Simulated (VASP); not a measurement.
Wanted: the native input for a VASP 6.6.1 run.

```yaml
Task: single point
Functional: PBEsol
Dispersion: D3(BJ)
Potentials_or_basis: VASP PAW PBE potentials, release 64 (Lu, Si, Rh_pv)
Cutoff: 520 eV
k_mesh: 11 × 11 × 11
Occupations: fermi-dirac, width 0.15 eV
Spin: no spin polarisation
Dipole_correction: no
Further_INCAR_settings: ALGO = Normal; EDIFF = 1e-07; NBANDS = 40
```

The structure of LuSi2Rh2 lies in POSCAR:

```
LuSi2Rh2
1.0
   -1.9741414334      1.9741414334      4.8636194260
    1.9741414334     -1.9741414334      4.8636194260
    1.9741414334      1.9741414334     -4.8636194260
Lu Si Rh
1 2 2
Direct
    0.0000000000      0.0000000000      0.0000000000
    0.3805193998      0.3805193998      0.0000000000
    0.6194806002      0.6194806002      0.0000000000
    0.7500000000      0.2500000000      0.5000000000
    0.2500000000      0.7500000000      0.5000000000
```

The input as run:

INCAR

```
PREC = Accurate
ENCUT = 520
EDIFF = 1E-7
ISMEAR = -1
SIGMA = 0.15
LREAL = F
LASPH = T
NELM = 60
ALGO = Normal
ISIF = 2
LWAVE = F
LCHARG = F
GGA = PS
IVDW = 12
NBANDS = 40
```

KPOINTS

```
Automatic mesh
0
Gamma
  11 11 11
```

Potentials or basis: VASP PAW PBE potentials, release 64 (Lu, Si, Rh_pv).

Run with:

```sh
$ cat potpaw_PBE.64/Lu/POTCAR potpaw_PBE.64/Si/POTCAR potpaw_PBE.64/Rh_pv/POTCAR > POTCAR
$ mpirun -np 1 vasp_std > vasp.out
```

It gave:

The pressure is 0.3 GPa. The largest force is 0.011 eV/Å and the band gap on the k mesh is zero (an odd number of electrons rules out a gap without spin polarisation). The dispersion energy per atom is -0.506 eV.

Caveat: the PAW data sets were made with another functional, which shifts forces and pressure a little; spin-orbit coupling is left out, which moves the levels of the heavy elements.

Run time: 7.1 min on 1 thread of Intel(R) Xeon(R) Platinum 8559C (Emerald Rapids), on a shared host, peak memory 0.53 GiB.
